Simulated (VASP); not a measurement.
# Ta2O5 (I-42m) in VASP: further runs

The runs below take Ta2O5 through single point, with PBEsol.

All numbers are computed with VASP 6.6.1; they aren't measurements. Logs are shortened: lines on timing, memory, paths and dates and some standing lists are left out, and cuts for length are marked.

## (1) The cell of the first run

It takes space group I-42m (No. 121, tetragonal). The conventional cell has a = 5.101 Å, b = 5.101 Å, c = 9.577 Å, α = 90.00°, β = 90.00°, γ = 90.00°. Ta (site symmetry 2mm) has 5 O at 1.87 to 1.90 Å within 2.5 Å. Within 2.5 Å of O (site symmetry -42m) lie 2 Ta at 1.88 Å. Within 2.6 Å of O (site symmetry m) lie 2 Ta at 1.87 to 1.90 Å and 4 O at 2.57 Å.

## (2) Single point, PBEsol (atoms displaced along a vibrational mode, the cell strained)

The input, INCAR:

```
SYSTEM = Ta2O5
PREC = Accurate
ENCUT = 520
EDIFF = 1E-7
ISMEAR = 0
SIGMA = 0.05
LREAL = .False.
LASPH = .True.
NELM = 60
ALGO = Normal
ISIF = 2
LWAVE = .False.
LCHARG = .False.
GGA = PS
NBANDS = 35
```

The input, KPOINTS:

```
regular mesh
0
Gamma
  8 8 8
  0 0 0
```

The input, POSCAR:

```
Ta2O5
1.0
   -2.5505482640      2.5505482640      4.7884217886
    2.5505482640     -2.5505482640      4.7884217886
    2.5505482640      2.5505482640     -4.7884217886
Ta O
2 5
Direct
    0.1967529825      0.1967529825      0.0000000000
    0.8032470175      0.8032470175      0.0000000000
    0.0000000000      0.0000000000      0.0000000000
    0.4918875552     -0.0249723018      0.0000000000
   -0.0249723018      0.4918875552      0.0000000000
    0.0249723018      0.0249723018      0.5168598571
    0.5081124448      0.5081124448      0.4831401429
```

Potentials or basis: VASP PAW PBE potentials, release 64 (Ta_pv, O).

Run with:

```
cat potpaw_PBE.64/Ta_pv/POTCAR potpaw_PBE.64/O/POTCAR > POTCAR
mpirun -np 1 vasp_std > vasp.out
```

OUTCAR:

```text
SYSTEM = Ta2O5
   PREC = Accurate
   ENCUT = 520
   EDIFF = 1E-7
   ISMEAR = 0
   LREAL = .False.
   LASPH = .True.
   NELM = 60
   ISIF = 2
   GGA = PS

 ion  position               nearest neighbor table
   1  0.197  0.197  0.000-   6 1.87   7 1.87   3 1.88   4 1.90   5 1.90
   2  0.803  0.803  0.000-   4 1.87   5 1.87   3 1.88   7 1.90   6 1.90
   3  0.000  0.000  0.000-   1 1.88   2 1.88
   4  0.492  0.975  0.000-   2 1.87   1 1.90
   5  0.975  0.492  0.000-   2 1.87   1 1.90
   6  0.025  0.025  0.517-   1 1.87   2 1.90
   7  0.508  0.508  0.483-   1 1.87   2 1.90

  LATTYP: Found a body centered tetragonal cell.
 ALAT       =     5.1010965280
 C/A-ratio  =     1.8774088129

  Lattice vectors:

 A1 = (  -2.5505482640,   2.5505482640,   4.7884217886)
 A2 = (   2.5505482640,  -2.5505482640,   4.7884217886)
 A3 = (   2.5505482640,   2.5505482640,  -4.7884217886)

Analysis of symmetry for initial positions (statically):
=====================================================================
 Subroutine PRICEL returns:
 Original cell was already a primitive cell.

 Routine SETGRP: Setting up the symmetry group for a
 body centered tetragonal supercell.

 Subroutine GETGRP returns: Found  8 space group operations
 (whereof  8 operations were pure point group operations)
 out of a pool of 16 trial point group operations.

The static configuration has the point symmetry D_2d.

Analysis of symmetry for dynamics (positions and initial velocities):
=====================================================================
 Subroutine PRICEL returns:
 Original cell was already a primitive cell.

 Routine SETGRP: Setting up the symmetry group for a
 body centered tetragonal supercell.

 Subroutine GETGRP returns: Found  8 space group operations
 (whereof  8 operations were pure point group operations)
 out of a pool of 16 trial point group operations.

The dynamic configuration has the point symmetry D_2d.

 Subroutine INISYM returns: Found  8 space group operations
 (whereof  8 operations are pure point group operations),
 and found     1 'primitive' translations

----------------------------------------------------------------------------------------

                                     Primitive cell

  volume of cell :     124.6004

  direct lattice vectors                    reciprocal lattice vectors
    -2.550548264  2.550548264  4.788421789     0.000000000  0.196036282  0.104418537
     2.550548264 -2.550548264  4.788421789     0.196036282  0.000000000  0.104418537
     2.550548264  2.550548264 -4.788421789     0.196036282  0.196036282  0.000000000

  length of vectors
     5.994962562  5.994962562  5.994962562     0.222111357  0.222111357  0.277237169

  position of ions in fractional coordinates (direct lattice)
     0.196752983  0.196752983  0.000000000
     0.803247017  0.803247017  0.000000000
     0.000000000  0.000000000  0.000000000
     0.491887555  0.975027698  0.000000000
     0.975027698  0.491887555  0.000000000
     0.024972302  0.024972302  0.516859857
     0.508112445  0.508112445  0.483140143

  ion indices of the primitive-cell ions
   primitive index   ion index
                 1           1
                 2           2
                 3           3
                 4           4
                 5           5
                 6           6
                 7           7

----------------------------------------------------------------------------------------

 KPOINTS: regular mesh

Automatic generation of k-mesh.
 Grid dimensions read from file:
 generate k-points for:    8    8    8

 Generating k-lattice:

  Cartesian coordinates                     Fractional coordinates (reciprocal lattice)
     0.000000000  0.024504535  0.013052317     0.125000000 -0.000000000  0.000000000
     0.024504535  0.000000000  0.013052317    -0.000000000  0.125000000  0.000000000
     0.024504535  0.024504535  0.000000000     0.000000000  0.000000000  0.125000000

  Length of vectors
     0.027763920  0.027763920  0.034654646

  Shift w.r.t. Gamma in fractional coordinates (k-lattice)
     0.000000000  0.000000000  0.000000000

 Subroutine IBZKPT returns following result:
 ===========================================

 Found     59 irreducible k-points:

 Following reciprocal coordinates:
            Coordinates               Weight
  0.000000  0.000000  0.000000      1.000000
  0.125000 -0.000000  0.000000      8.000000
  0.250000 -0.000000  0.000000      8.000000
  0.375000 -0.000000  0.000000      8.000000
  0.500000 -0.000000  0.000000      4.000000
  0.125000  0.125000  0.000000      8.000000
[... 16 lines left out ...]
  0.250000  0.125000  0.125000     16.000000
  0.375000  0.125000  0.125000      8.000000
 [... further k-points ...]
   k-points           NKPTS =     59   k-points in BZ     NKDIM =     59   number of bands    NBANDS=     35
   number of dos      NEDOS =    301   number of ions     NIONS =      7
   total plane-waves  NPLWV = 110592
   dimension x,y,z NGX =    48 NGY =   48 NGZ =   48
   dimension x,y,z NGXF=    96 NGYF=   96 NGZF=   96
   ions per type =               2   5
   NGX,Y,Z   is equivalent  to a cutoff of  13.31, 13.31, 13.31 a.u.
   NGXF,Y,Z  is equivalent  to a cutoff of  26.62, 26.62, 26.62 a.u.
 SYSTEM =  Ta2O5
   PREC   = accura    normal or accurate (medium, high low for compatibility)
   ISTART =      0    job   : 0-new  1-cont  2-samecut
   ICHARG =      2    charge: 1-file 2-atom 10-const
   ISPIN  =      1    spin polarized calculation?
   LNONCOLLINEAR =      F non collinear calculations
   LSORBIT =      F    spin-orbit coupling
   LASPH  =      T    aspherical Exc in radial PAW
   ENCUT  =  520.0 eV  38.22 Ry    6.18 a.u.  11.15 11.15 11.15*2*pi/ulx,y,z
   NELM   =     60;   NELMIN=  2; NELMDL= -5     # of ELM steps
   EDIFF  = 0.1E-06   stopping-criterion for ELM
   LREAL  =      F    real-space projection
   EDIFFG = 0.1E-05   stopping-criterion for IOM
   NSW    =      0    number of steps for IOM
   IBRION =     -1    ionic relax: 0-MD 1-quasi-New 2-CG
   NFREE  =      0    steps in history (QN), initial steepest desc. (CG)
   ISIF   =      2    stress and relaxation
   ISYM   =      2    0-nonsym 1-usesym 2-fastsym
   POTIM  = 0.5000    time-step for ionic-motion
   TEBEG  =    0.0;   TEEND  =   0.0 temperature during run
   PSTRESS=    0.0 pullay stress
   NELECT =      52.0000    total number of electrons
   NUPDOWN=      -1.0000    fix difference up-down
   EMIN   =  10.00;   EMAX   =-10.00  energy-range for DOS
   EFERMI =   0.00;   METHOD = LEGACY
   ISMEAR =     0;   SIGMA  =   0.05  broadening in eV -4-tet -1-fermi 0-gaus
   EFERMI_NEDOS =   21; number of points for ismear=-14 and -15
   IALGO  =     38    algorithm
   IMIX   =      4    mixing-type and parameters
     AMIX     =   0.40;   BMIX     =  1.00
     AMIX_MAG =   1.60;   BMIX_MAG =  1.00
  volume/ion in A,a.u.               =      17.80       120.12
  Fermi-wavevector in a.u.,A,eV,Ry     =   1.223403  2.311896 20.364034  1.496714
  Thomas-Fermi vector in A             =   2.358515
   LORBIT       =      0    0 simple, 1 ext, 2 COOP (PROOUT), +10 PAW based schemes
   GGA     = PS    functional components
   LHFCALC =     F    Hartree Fock is set to
   AEXX    =    0.0000 exact exchange contribution
   IVDW    =     0    specifies the selected vdW correction
   LEPSILON=     F    determine dielectric tensor
   LRPA    =     F    only Hartree local field effects (RPA)
 non-spin polarized calculation
 Gauss-broadening in eV      SIGMA  =   0.05
  energy-cutoff  :      520.00
  volume of cell :      124.60
 maximum number of plane-waves:      3382
 NGX is ok and might be reduce to    48
   NGX = 23   NGY = 23   NGZ = 23

 number of electron      52.0000003 magnetization

 Free energy of the ion-electron system (eV)
  ---------------------------------------------------
  ext. energy  EPLUGINS =         0.00000000
  ---------------------------------------------------
  free energy    TOTEN  =       -69.92504257 eV

  energy without entropy =      -69.92504257  energy(sigma->0) =      -69.92504257

 E-fermi :   0.2313     XC(G=0):  -8.4253

 val. band max:        0.0279832221   @ k =   0.5000   0.5000   0.5000
 cond. band min:       1.8620980334   @ k =   0.0000   0.0000   0.0000
 fundamental gap:      1.8341148113
 Fermi energy:         0.2313118230

 k-point     1 :       0.0000    0.0000    0.0000
  band No.  band energies     occupation
      1     -34.8301      2.00000
      2     -34.7210      2.00000
      3     -34.7210      2.00000
      4     -34.7149      2.00000
      5     -34.5562      2.00000
      6     -34.5562      2.00000
[... 27 lines left out ...]
     34       7.0558      0.00000
     35       7.0967      0.00000

 k-point     2 :       0.1250   -0.0000    0.0000
  band No.  band energies     occupation
      1     -34.8300      2.00000
      2     -34.7290      2.00000
      3     -34.7152      2.00000
      4     -34.7023      2.00000
      5     -34.5622      2.00000
      6     -34.5617      2.00000
[... 27 lines left out ...]
     34       6.8996      0.00000
     35       7.3469      0.00000

 k-point     3 :       0.2500   -0.0000    0.0000
  band No.  band energies     occupation
      1     -34.8297      2.00000
      2     -34.7344      2.00000
      3     -34.6987      2.00000
      4     -34.6836      2.00000
      5     -34.5790      2.00000
      6     -34.5771      2.00000
[... 27 lines left out ...]
     34       6.5578      0.00000
     35       7.3179      0.00000

 k-point     4 :       0.3750   -0.0000    0.0000
  band No.  band energies     occupation
      1     -34.8299      2.00000
      2     -34.7361      2.00000
      3     -34.6750      2.00000
      4     -34.6631      2.00000
      5     -34.6023      2.00000
      6     -34.5983      2.00000
[... 27 lines left out ...]
     34       6.3754      0.00000
     35       6.8078      0.00000

 k-point     5 :       0.5000   -0.0000    0.0000
  band No.  band energies     occupation
      1     -34.8300      2.00000
      2     -34.7363      2.00000
      3     -34.6561      2.00000
      4     -34.6522      2.00000
      5     -34.6174      2.00000
      6     -34.6135      2.00000
[... 638 lines left out ...]
 k-point    22 :       0.1250    0.1250    0.1250
  band No.  band energies     occupation
      1     -34.8292      2.00000
      2     -34.7268      2.00000
      3     -34.7262      2.00000
      4     -34.6546      2.00000
      5     -34.6146      2.00000
      6     -34.5520      2.00000
[... 27 lines left out ...]
     34       6.8207      0.00000
     35       7.1621      0.00000

 k-point    23 :       0.2500    0.1250    0.1250
  band No.  band energies     occupation
      1     -34.8278      2.00000
      2     -34.7336      2.00000
      3     -34.7166      2.00000
      4     -34.6764      2.00000
      5     -34.5938      2.00000
      6     -34.5560      2.00000
[... 27 lines left out ...]
     34       6.5297      0.00000
     35       6.9108      0.00000

 k-point    24 :       0.3750    0.1250    0.1250
  band No.  band energies     occupation
      1     -34.8271      2.00000
      2     -34.7354      2.00000
      3     -34.7042      2.00000
      4     -34.6955      2.00000
      5     -34.5716      2.00000
      6     -34.5706      2.00000
[... 27 lines left out ...]
     34       6.2119      0.00000
     35       6.9599      0.00000

 [... further k-points ...]

------------------------ aborting loop because EDIFF is reached ----------------------------------------

  FORCE on cell =-STRESS in cart. coord.  units (eV):
  Direction    XX          YY          ZZ          XY          YZ          ZX
  --------------------------------------------------------------------------------------
  -------------------------------------------------------------------------------------
  Total       10.3965941     10.3965941      3.3074082      0.0000000      0.0000000      0.0000000
  in kB      133.6848488    133.6848488     42.5283852      0.0000000      0.0000000      0.0000000
  external PRESSURE =     103.2993609 kB  Pullay stress =       0.0000000 kB

 VOLUME and BASIS-vectors are now :
 -----------------------------------------------------------------------------
  energy-cutoff  :      520.00
  volume of cell :      124.60
      direct lattice vectors                 reciprocal lattice vectors
    -2.550548264  2.550548264  4.788421789     0.000000000  0.196036282  0.104418537
     2.550548264 -2.550548264  4.788421789     0.196036282  0.000000000  0.104418537
     2.550548264  2.550548264 -4.788421789     0.196036282  0.196036282  0.000000000

 POSITION                                       TOTAL-FORCE (eV/Angst)
 -----------------------------------------------------------------------------------
      0.00000      0.00000      1.88427         0.000000      0.000000     -1.228791
      0.00000      0.00000      7.69257        -0.000000      0.000000      1.228791
      0.00000      0.00000      0.00000        -0.000000      0.000000     -0.000000
      1.23227     -1.23227      7.02421        -0.087658      0.087658     -0.553887
     -1.23227      1.23227      7.02421         0.087658     -0.087658     -0.553887
      1.31828      1.31828     -2.23579         0.087658      0.087658      0.553887
      1.23227      1.23227      2.55263        -0.087658     -0.087658      0.553887
 -----------------------------------------------------------------------------------
    total drift:                                0.000000      0.000000     -0.000001

  FREE ENERGIE OF THE ION-ELECTRON SYSTEM (eV)
  ---------------------------------------------------
  free  energy   TOTEN  =       -69.9250425729 eV

  energy  without entropy=      -69.9250425729  energy(sigma->0) =      -69.92504257
```

Run time: 3.9 min. Hardware: 1 thread of Intel Xeon Platinum 8488C (Sapphire Rapids), shared host; peak memory 0.43 GiB.

What came out:

| Quantity | Value |
| --- | --- |
| Free energy | -69.9250 eV |
| Pressure | 10.3 GPa |
| Largest force | 1.229 eV/Å |
| Band gap on the k mesh | 1.83 eV (least direct gap 1.84 eV) |

Forces on the atoms (eV/Å):
```
Ta   0.000  0.000 -1.229
Ta   0.000  0.000  1.229
O    0.000  0.000  0.000
O   -0.088  0.088 -0.554
O    0.088 -0.088 -0.554
O    0.088  0.088  0.554
O   -0.088 -0.088  0.554
```

Caveat: the cell differs from its parent crystal (atoms displaced along a vibrational mode, the cell strained); the cell stands under pressure; the PAW data sets were made with another functional, which shifts forces and pressure a little; spin-orbit coupling is left out, which moves the levels of the heavy elements. A k mesh can miss the band edges.

(Continued in part 2 of 2.)
